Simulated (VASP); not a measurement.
# BaFeO3 (Pm-3m) in VASP: single point with PBEsol

Aim: the single point of BaFeO3 with PBEsol.

Program: VASP 6.6.1. These are calculated values, not measurements. Logs are shortened: lines on timing, memory, paths and dates and some standing lists are left out, and cuts for length are marked.

## Step 1: The cell of the first run

Symmetry: Pm-3m, No. 221, cubic system. The conventional cell has a = 3.885 Å, b = 3.885 Å, c = 3.885 Å, α = 90.00°, β = 90.00°, γ = 90.00°. Ba (site symmetry m-3m) has 12 O at 2.75 Å and 8 Fe at 3.36 Å within 3.6 Å. Within 2.6 Å of Fe (site symmetry m-3m) lie 6 O at 1.94 Å. Within 2.6 Å of O (site symmetry 4/mmm) lie 2 Fe at 1.94 Å.

## Step 2: Single point, PBEsol, collinear spin, ferromagnetic start

POSCAR reads:

```
BaFeO3
1.0
    3.8846583000      0.0000000000      0.0000000000
    0.0000000000      3.8846583000      0.0000000000
    0.0000000000      0.0000000000      3.8846583000
Ba Fe O
1 1 3
Direct
    0.0000000000      0.0000000000      0.0000000000
    0.5000000000      0.5000000000      0.5000000000
    0.5000000000      0.5000000000      0.0000000000
    0.0000000000      0.5000000000      0.5000000000
    0.5000000000      0.0000000000      0.5000000000
```

INCAR.step1 reads:

```
PREC     = Accurate       # precision mode
ENCUT    = 520            # plane-wave cutoff, eV
EDIFF    = 1E-6           # SCF threshold, eV
ISMEAR   = 0              # smearing method
SIGMA    = 0.1            # smearing width, eV
LREAL    = F              # projectors in reciprocal space
LASPH    = T              # aspherical terms in the spheres
NELM     = 200            # most SCF steps
ALGO     = Normal         # electronic algorithm
ISIF     = 2              # what is computed and relaxed
LWAVE    = F              # write WAVECAR
LCHARG   = T              # write CHGCAR
ISPIN    = 2              # spin polarisation
MAGMOM   = 0 2.92 0.18 0.18 0.18 # initial moments
LMAXMIX  = 4              # l up to which the mixer works
GGA      = PS             # functional
NBANDS   = 34             # bands
GGA_COMPAT= F            
NEDOS    = 2001           # points of the DOS
LORBIT   = 11             # projections on sites
```

KPOINTS.step1 reads:

```
Automatic mesh
0
Gamma
  10 10 10
```

INCAR.step2 reads:

```
PREC     = Accurate       # precision mode
ENCUT    = 520            # plane-wave cutoff, eV
EDIFF    = 1E-6           # SCF threshold, eV
ISMEAR   = -5             # smearing method
SIGMA    = 0.1            # smearing width, eV
LREAL    = F              # projectors in reciprocal space
LASPH    = T              # aspherical terms in the spheres
NELM     = 200            # most SCF steps
ALGO     = Normal         # electronic algorithm
ISIF     = 2              # what is computed and relaxed
LWAVE    = F              # write WAVECAR
LCHARG   = F              # write CHGCAR
ISPIN    = 2              # spin polarisation
MAGMOM   = 0 2.92 0.18 0.18 0.18 # initial moments
LORBIT   = 11             # projections on sites
LMAXMIX  = 4              # l up to which the mixer works
GGA      = PS             # functional
NBANDS   = 34             # bands
NEDOS    = 2001           # points of the DOS
ICHARG   = 11             # starting density
GGA_COMPAT= F
```

KPOINTS.step2 reads:

```
Automatic mesh
0
Gamma
  15 15 15
```

Potentials or basis: VASP PAW PBE potentials, release 64 (Ba_sv, Fe_sv, O).

Started as:

```bash
cat potpaw_PBE.64/Ba_sv/POTCAR potpaw_PBE.64/Fe_sv/POTCAR potpaw_PBE.64/O/POTCAR > POTCAR
cp INCAR.step1 INCAR
cp KPOINTS.step1 KPOINTS
mpirun -np 1 vasp_std > vasp.out
cp INCAR.step2 INCAR
cp KPOINTS.step2 KPOINTS
mpirun -np 1 vasp_std > vasp.out
```

OUTCAR:

```text
PREC = Accurate
   ENCUT = 520
   EDIFF = 1E-6
   ISMEAR = -5
   LREAL = F
   LASPH = T
   NELM = 200
   ISIF = 2
   ISPIN = 2
   LORBIT = 11
   GGA = PS
   ICHARG = 11

 ion  position               nearest neighbor table
   1  0.000  0.000  0.000-   3 2.75   4 2.75   5 2.75   4 2.75   5 2.75   3 2.75   4 2.75   4 2.75
                             3 2.75   5 2.75   5 2.75   3 2.75   2 3.36   2 3.36   2 3.36   2 3.36
   2  0.500  0.500  0.500-   3 1.94   4 1.94   5 1.94   3 1.94   5 1.94   4 1.94   1 3.36   1 3.36
                             1 3.36   1 3.36   1 3.36   1 3.36   1 3.36   1 3.36
   3  0.500  0.500  0.000-   2 1.94   2 1.94   1 2.75   1 2.75   1 2.75   1 2.75
   4  0.000  0.500  0.500-   2 1.94   2 1.94   1 2.75   1 2.75   1 2.75   1 2.75
   5  0.500  0.000  0.500-   2 1.94   2 1.94   1 2.75   1 2.75   1 2.75   1 2.75

  LATTYP: Found a simple cubic cell.
 ALAT       =     3.8846583000

  Lattice vectors:

 A1 = (   3.8846583000,   0.0000000000,   0.0000000000)
 A2 = (   0.0000000000,   3.8846583000,   0.0000000000)
 A3 = (   0.0000000000,   0.0000000000,   3.8846583000)

Analysis of symmetry for initial positions (statically):
=====================================================================
 Subroutine PRICEL returns:
 Original cell was already a primitive cell.

 Routine SETGRP: Setting up the symmetry group for a
 simple cubic supercell.

 Subroutine GETGRP returns: Found 48 space group operations
 (whereof 48 operations were pure point group operations)
 out of a pool of 48 trial point group operations.

The static configuration has the point symmetry O_h .

Analysis of symmetry for dynamics (positions and initial velocities):
=====================================================================
 Subroutine PRICEL returns:
 Original cell was already a primitive cell.

 Routine SETGRP: Setting up the symmetry group for a
 simple cubic supercell.

 Subroutine GETGRP returns: Found 48 space group operations
 (whereof 48 operations were pure point group operations)
 out of a pool of 48 trial point group operations.

The dynamic configuration has the point symmetry O_h .

Analysis of structural, dynamic, and magnetic symmetry:
=====================================================================
 Subroutine PRICEL returns:
 Original cell was already a primitive cell.

 Routine SETGRP: Setting up the symmetry group for a
 simple cubic supercell.

 Subroutine GETGRP returns: Found 48 space group operations
 (whereof 48 operations were pure point group operations)
 out of a pool of 48 trial point group operations.

The overall configuration has the point symmetry O_h .

[... 139 lines left out ...]
  energy-cutoff  :      520.00
  volume of cell :       58.62
 maximum number of plane-waves:      1604
 NGX is ok and might be reduce to    30

 number of electron      44.0000021 magnetization       3.4801776

 Free energy of the ion-electron system (eV)
  ---------------------------------------------------
  ext. energy  EPLUGINS =         0.00000000
  ---------------------------------------------------
  free energy    TOTEN  =       -36.70754338 eV

  energy without entropy =      -36.70754338  energy(sigma->0) =      -36.70754338

 E-fermi :   4.8847     XC(G=0): -12.0094

 val. band max:        4.8801341092   @ k =   0.1333   0.1333   0.1333
 cond. band min:       4.8448156728   @ k =   0.1333   0.1333   0.0667
 fundamental gap:     -0.0353184365
 Fermi energy:         4.8846734837

 spin component 1

 k-point     1 :       0.0000    0.0000    0.0000
  band No.  band energies     occupation
      1     -84.8622      1.00000
      2     -50.9642      1.00000
      3     -50.9642      1.00000
      4     -50.9642      1.00000
      5     -20.2151      1.00000
      6     -13.3243      1.00000
[... 877 lines left out ...]
     33      19.5901      0.00000
     34      19.7285      0.00000

 [... further k-points ...]

 spin component 2

 k-point     1 :       0.0000    0.0000    0.0000
  band No.  band energies     occupation
      1     -81.5073      1.00000
      2     -47.6991      1.00000
      3     -47.6991      1.00000
      4     -47.6991      1.00000
      5     -20.1874      1.00000
      6     -13.0391      1.00000
[... 877 lines left out ...]
     33      19.9601      0.00000
     34      20.1432      0.00000

 [... further k-points ...]

------------------------ aborting loop because EDIFF is reached ----------------------------------------

  FORCE on cell =-STRESS in cart. coord.  units (eV):
  Direction    XX          YY          ZZ          XY          YZ          ZX
  --------------------------------------------------------------------------------------
  -------------------------------------------------------------------------------------
  Total        0.5171218      0.5171218      0.5171218      0.0000000     -0.0000000      0.0000000
  in kB       14.1333461     14.1333461     14.1333461      0.0000000     -0.0000000      0.0000000
  external PRESSURE =      14.1333461 kB  Pullay stress =       0.0000000 kB

 VOLUME and BASIS-vectors are now :
 -----------------------------------------------------------------------------
  energy-cutoff  :      520.00
  volume of cell :       58.62
      direct lattice vectors                 reciprocal lattice vectors
     3.884658300  0.000000000  0.000000000     0.257422899  0.000000000  0.000000000
     0.000000000  3.884658300  0.000000000     0.000000000  0.257422899  0.000000000
     0.000000000  0.000000000  3.884658300     0.000000000  0.000000000  0.257422899

 POSITION                                       TOTAL-FORCE (eV/Angst)
 -----------------------------------------------------------------------------------
      0.00000      0.00000      0.00000         0.000000      0.000000      0.000000
      1.94233      1.94233      1.94233         0.000000      0.000000      0.000000
      1.94233      1.94233      0.00000         0.000000      0.000000      0.000000
      0.00000      1.94233      1.94233         0.000000      0.000000      0.000000
      1.94233      0.00000      1.94233         0.000000      0.000000      0.000000
 -----------------------------------------------------------------------------------
    total drift:                                0.000000      0.000000      0.000000

  FREE ENERGIE OF THE ION-ELECTRON SYSTEM (eV)
  ---------------------------------------------------
  free  energy   TOTEN  =       -36.7075433776 eV

  energy  without entropy=      -36.7075433776  energy(sigma->0) =      -36.70754338

 total charge

# of ion       s       p       d       tot
------------------------------------------
    1        2.009   5.643   0.388   8.040
    2        2.150   6.047   5.286  13.484
    3        1.564   3.406   0.000   4.970
    4        1.564   3.406   0.000   4.970
    5        1.564   3.406   0.000   4.970
--------------------------------------------------
tot          8.851  21.908   5.674  36.433

 magnetization (x)

# of ion       s       p       d       tot
------------------------------------------
    1        0.002   0.013   0.009   0.024
    2        0.012   0.009   2.755   2.776
    3        0.010   0.150   0.000   0.160
    4        0.010   0.150   0.000   0.160
    5        0.010   0.150   0.000   0.160
--------------------------------------------------
tot          0.044   0.472   2.764   3.280
```

OUTCAR.step1:

```text
PREC = Accurate
   ENCUT = 520
   EDIFF = 1E-6
   ISMEAR = 0
   LREAL = F
   LASPH = T
   NELM = 200
   ISIF = 2
   ISPIN = 2
[... 2047 lines left out ...]
    2        2.151   6.047   5.291  13.489
    3        1.564   3.404   0.000   4.968
    4        1.564   3.404   0.000   4.968
    5        1.564   3.404   0.000   4.968
--------------------------------------------------
tot          8.851  21.903   5.679  36.432

 magnetization (x)

# of ion       s       p       d       tot
------------------------------------------
    1        0.002   0.013   0.009   0.024
    2        0.012   0.008   2.735   2.755
    3        0.010   0.147   0.000   0.157
    4        0.010   0.147   0.000   0.157
    5        0.010   0.147   0.000   0.157
--------------------------------------------------
tot          0.044   0.462   2.744   3.250
```

Run time: 3.7 min. Hardware: 1 thread of Intel Xeon 6975P-C (Granite Rapids), shared host; peak memory 0.45 GiB.

Results:

| Item | Value |
| --- | --- |
| Net moment | 3.48 μB per cell |
| Site moments | Ba +0.02; Fe +2.78; O +0.16 μB |
| Valence electrons inside the program's atomic spheres | Ba 8.04; Fe 13.48; O 4.97 |

Levels at points of the mesh, in eV from the Fermi level:
Spin up:
| k point | band 21 | band 22 | band 23 | band 24 | band 25 | band 26 | band 27 | band 28 |
| --- | --- | --- | --- | --- | --- | --- | --- | --- |
| (0.00, 0.00, 0.00) | -2.06 | -2.06 | -0.95 | -0.95 | -0.95 | 4.55 | 4.55 | 7.02 |
Spin down:
```tsv
k point	band 16	band 17	band 18	band 19	band 20	band 21	band 22	band 23	band 24	band 25
(0.00, 0.00, 0.00)	-1.67	-1.67	-0.63	-0.63	-0.63	-0.61	-0.61	-0.61	0.51	0.51
```

Caveat: the PAW data sets were made with another functional, which shifts forces and pressure a little; spin-orbit coupling is left out, which moves the levels of the heavy elements; a cell with one magnetic atom can't hold antiferromagnetic order, which such compounds often take; semilocal functionals often make such compounds metallic where correlation or magnetic order opens a gap, which also shifts bond lengths.
